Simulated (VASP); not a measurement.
# CsAgCl3 (I4/mmm) in VASP: single point with r2SCAN

Aim: the single point of CsAgCl3 with r2SCAN.

Everything below comes from runs of VASP 6.6.1. Logs are shortened: lines on timing, memory, paths and dates and some standing lists are left out, and cuts for length are marked.

**1. The cell of the first run**

Symmetry: I4/mmm, No. 139, tetragonal system. Conventional cell: a = 7.312 Å, b = 7.312 Å, c = 10.959 Å, α = 90.00°, β = 90.00°, γ = 90.00°. Cl (site symmetry m2m) has 2 Ag at 2.24 to 2.93 Å within 3.0 Å. Cl (site symmetry 4mm) has 1 Ag at 2.30 Å within 3.0 Å. Cs (site symmetry -4m2) has 12 Cl at 3.68 to 3.78 Å and 8 Ag at 4.57 Å within 4.8 Å. Within 3.0 Å of Ag (site symmetry 4/mmm) lie 6 Cl at 2.30 to 2.93 Å. Within 3.0 Å of Ag (site symmetry 4/mmm) lie 4 Cl at 2.24 Å.

**2. Single point, r2SCAN**

POSCAR

```
CsAgCl3
1.0
    0.0000000000      7.3123970000      0.0000000000
    7.3123970000      0.0000000000      0.0000000000
    3.6561990000      3.6561990000     -5.4795140000
Cl Cs Ag
6 2 2
Direct
    0.2164000000      0.2164000000      0.0000000000
    0.2164000000      0.7836000000      0.0000000000
    0.7836000000      0.7836000000      0.0000000000
    0.7836000000      0.2164000000      0.0000000000
    0.2904000000      0.2904000000      0.4192000000
    0.7096000000      0.7096000000      0.5808000000
    0.7500000000      0.2500000000      0.5000000000
    0.2500000000      0.7500000000      0.5000000000
    0.5000000000      0.5000000000      0.0000000000
    0.0000000000      0.0000000000      0.0000000000
```

INCAR.step1

```
PREC = Accurate
ENCUT = 520
ISMEAR = 0
SIGMA = 0.054
LREAL = F
LASPH = T
NELM = 100
NBANDS = 52
GGA = PE
ALGO = Normal
EDIFF = 1E-4
LWAVE = T
LCHARG = F
```

INCAR.step2

```
PREC = Accurate
ENCUT = 520
EDIFF = 1E-6
ISMEAR = 0
SIGMA = 0.054
LREAL = F
LASPH = T
NELM = 100
ALGO = Normal
ISIF = 2
LWAVE = F
LCHARG = T
METAGGA = R2SCAN
LMIXTAU = T
LELF = T
LVHAR = T
NBANDS = 52
ISTART = 1
```

KPOINTS

```
Automatic mesh
0
Gamma
  4 4 4
```

Potentials or basis: VASP PAW PBE potentials, release 64 (Cl, Cs_sv, Ag).

Run with:

```console
$ cat potpaw_PBE.64/Cl/POTCAR potpaw_PBE.64/Cs_sv/POTCAR potpaw_PBE.64/Ag/POTCAR > POTCAR
$ cp INCAR.step1 INCAR
$ mpirun -np 1 vasp_std > vasp.out
$ cp INCAR.step2 INCAR
$ mpirun -np 1 vasp_std > vasp.out
```

OUTCAR:

```text
PREC = Accurate
   ENCUT = 520
   EDIFF = 1E-6
   ISMEAR = 0
   LREAL = F
   LASPH = T
   NELM = 100
   ISIF = 2
   METAGGA = R2SCAN
   ISTART = 1

 ion  position               nearest neighbor table
   1  0.216  0.216  0.000-  10 2.24   9 2.93
   2  0.216  0.784  0.000-  10 2.24   9 2.93
   3  0.784  0.784  0.000-  10 2.24   9 2.93
   4  0.784  0.216  0.000-  10 2.24   9 2.93
   5  0.290  0.290  0.419-   9 2.30
   6  0.710  0.710  0.581-   9 2.30
   7  0.750  0.250  0.500-
   8  0.250  0.750  0.500-
   9  0.500  0.500  0.000-   5 2.30   6 2.30   3 2.93   4 2.93   1 2.93   2 2.93
  10  0.000  0.000  0.000-   1 2.24   2 2.24   3 2.24   4 2.24

  LATTYP: Found a body centered tetragonal cell.
 ALAT       =     7.3123970000
 C/A-ratio  =     1.4986916055

  Lattice vectors:

 A1 = (  -3.6561990000,   3.6561980000,   5.4795140000)
 A2 = (   3.6561980000,  -3.6561990000,   5.4795140000)
 A3 = (   3.6561990000,   3.6561990000,  -5.4795140000)

Analysis of symmetry for initial positions (statically):
=====================================================================
 Subroutine PRICEL returns:
 Original cell was already a primitive cell.

 Routine SETGRP: Setting up the symmetry group for a
 body centered tetragonal supercell.

 Subroutine GETGRP returns: Found 16 space group operations
 (whereof 16 operations were pure point group operations)
 out of a pool of 16 trial point group operations.

The static configuration has the point symmetry D_4h.

Analysis of symmetry for dynamics (positions and initial velocities):
=====================================================================
 Subroutine PRICEL returns:
 Original cell was already a primitive cell.

 Routine SETGRP: Setting up the symmetry group for a
 body centered tetragonal supercell.

 Subroutine GETGRP returns: Found 16 space group operations
 (whereof 16 operations were pure point group operations)
 out of a pool of 16 trial point group operations.

The dynamic configuration has the point symmetry D_4h.

 Subroutine INISYM returns: Found 16 space group operations
 (whereof 16 operations are pure point group operations),
 and found     1 'primitive' translations

[... 103 lines left out ...]
   NFREE  =      0    steps in history (QN), initial steepest desc. (CG)
   ISIF   =      2    stress and relaxation
   ISYM   =      2    0-nonsym 1-usesym 2-fastsym
   POTIM  = 0.5000    time-step for ionic-motion
   TEBEG  =    0.0;   TEEND  =   0.0 temperature during run
   PSTRESS=    0.0 pullay stress
   NELECT =      82.0000    total number of electrons
   NUPDOWN=      -1.0000    fix difference up-down
   EMIN   =  10.00;   EMAX   =-10.00  energy-range for DOS
   EFERMI =   0.00;   METHOD = LEGACY
   ISMEAR =     0;   SIGMA  =   0.05  broadening in eV -4-tet -1-fermi 0-gaus
   EFERMI_NEDOS =   21; number of points for ismear=-14 and -15
   IALGO  =     38    algorithm
   IMIX   =      4    mixing-type and parameters
     AMIX     =   0.40;   BMIX     =  1.00
     AMIX_MAG =   1.60;   BMIX_MAG =  1.00
  volume/ion in A,a.u.               =      29.30       197.72
  Fermi-wavevector in a.u.,A,eV,Ry     =   1.070842  2.023599 15.601850  1.146704
  Thomas-Fermi vector in A             =   2.206565
   LORBIT       =      0    0 simple, 1 ext, 2 COOP (PROOUT), +10 PAW based schemes
   METAGGA = R2SCAN    functional components
   LHFCALC =     F    Hartree Fock is set to
   AEXX    =    0.0000 exact exchange contribution
   IVDW    =     0    specifies the selected vdW correction
   LEPSILON=     F    determine dielectric tensor
   LRPA    =     F    only Hartree local field effects (RPA)
 non-spin polarized calculation
 Gauss-broadening in eV      SIGMA  =   0.05
  energy-cutoff  :      520.00
  volume of cell :      293.00
 maximum number of plane-waves:      7920
   NGX = 27   NGY = 27   NGZ = 27

 number of electron      81.9999997 magnetization

 Free energy of the ion-electron system (eV)
  ---------------------------------------------------
  ext. energy  EPLUGINS =         0.00000000
  ---------------------------------------------------
  free energy    TOTEN  =      -141.73385348 eV

  energy without entropy =     -141.73385348  energy(sigma->0) =     -141.73385348

 E-fermi :   1.1174     XC(G=0):  -8.9031

 val. band max:        0.8165211436   @ k =   0.0000   0.0000   0.0000
 cond. band min:       1.4365130576   @ k =   0.5000   0.0000   0.2500
 fundamental gap:      0.6199919139
 Fermi energy:         1.1173924690

 k-point     1 :       0.0000    0.0000    0.0000
  band No.  band energies     occupation
      1     -19.6294      2.00000
      2     -19.6108      2.00000
      3     -14.7548      2.00000
      4     -14.1376      2.00000
      5     -14.1376      2.00000
      6     -14.1311      2.00000
[... 704 lines left out ...]
     51       8.6759      0.00000
     52       8.7384      0.00000

------------------------ aborting loop because EDIFF is reached ----------------------------------------

  FORCE on cell =-STRESS in cart. coord.  units (eV):
  Direction    XX          YY          ZZ          XY          YZ          ZX
  --------------------------------------------------------------------------------------
  -------------------------------------------------------------------------------------
  Total        5.9666688      5.9666688      2.8129733      0.0000000     -0.0000003     -0.0000003
  in kB       32.6272860     32.6272860     15.3820646      0.0000000     -0.0000014     -0.0000014
  external PRESSURE =      26.8788789 kB  Pullay stress =       0.0000000 kB

 VOLUME and BASIS-vectors are now :
 -----------------------------------------------------------------------------
  energy-cutoff  :      520.00
  volume of cell :      293.00
      direct lattice vectors                 reciprocal lattice vectors
     0.000000000  7.312397000  0.000000000     0.000000000  0.136754063  0.091248981
     7.312397000  0.000000000  0.000000000     0.136754063  0.000000000  0.091248981
     3.656199000  3.656199000 -5.479514000     0.000000000  0.000000000 -0.182497937

 POSITION                                       TOTAL-FORCE (eV/Angst)
 -----------------------------------------------------------------------------------
      1.58240      1.58240      0.00000         1.101064      1.101064      0.000000
      5.72999      1.58240      0.00000        -1.101064      1.101064      0.000000
      5.72999      5.72999      0.00000        -1.101064     -1.101064     -0.000000
      1.58240      5.72999      0.00000         1.101064     -1.101064     -0.000000
      3.65620      3.65620     -2.29701         0.000000      0.000000     -0.696274
      7.31240      7.31240     -3.18250        -0.000000     -0.000000      0.696274
      3.65620      7.31240     -2.73976        -0.000000     -0.000000     -0.000000
      7.31240      3.65620     -2.73976        -0.000000     -0.000000      0.000000
      3.65620      3.65620      0.00000        -0.000000     -0.000000      0.000000
      0.00000      0.00000      0.00000        -0.000000     -0.000000      0.000000
 -----------------------------------------------------------------------------------
    total drift:                               -0.000000     -0.000000      0.000000

  FREE ENERGIE OF THE ION-ELECTRON SYSTEM (eV)
  ---------------------------------------------------
  free  energy   TOTEN  =      -141.7338534784 eV

  energy  without entropy=     -141.7338534784  energy(sigma->0) =     -141.73385348
```

Wall time 16 min (1 thread of Intel Xeon Platinum 8488C (Sapphire Rapids), shared host); peak memory 0.52 GiB.

What came out:

```
Free energy            : -141.7339 eV
Pressure               : 2.7 GPa
Largest force          : 1.557 eV/Å
Band gap on the k mesh : 0.62 eV (least direct gap 0.68 eV)
```

Forces on the atoms (eV/Å):
```
Cl   1.101  1.101  0.000
Cl  -1.101  1.101  0.000
Cl  -1.101 -1.101  0.000
Cl   1.101 -1.101  0.000
Cl   0.000  0.000 -0.696
Cl   0.000  0.000  0.696
Cs   0.000  0.000  0.000
Cs   0.000  0.000  0.000
Ag   0.000  0.000  0.000
Ag   0.000  0.000  0.000
```

Caveat: the PAW data sets were made with another functional, which shifts forces and pressure a little; spin-orbit coupling is left out, which moves the levels of the heavy elements.
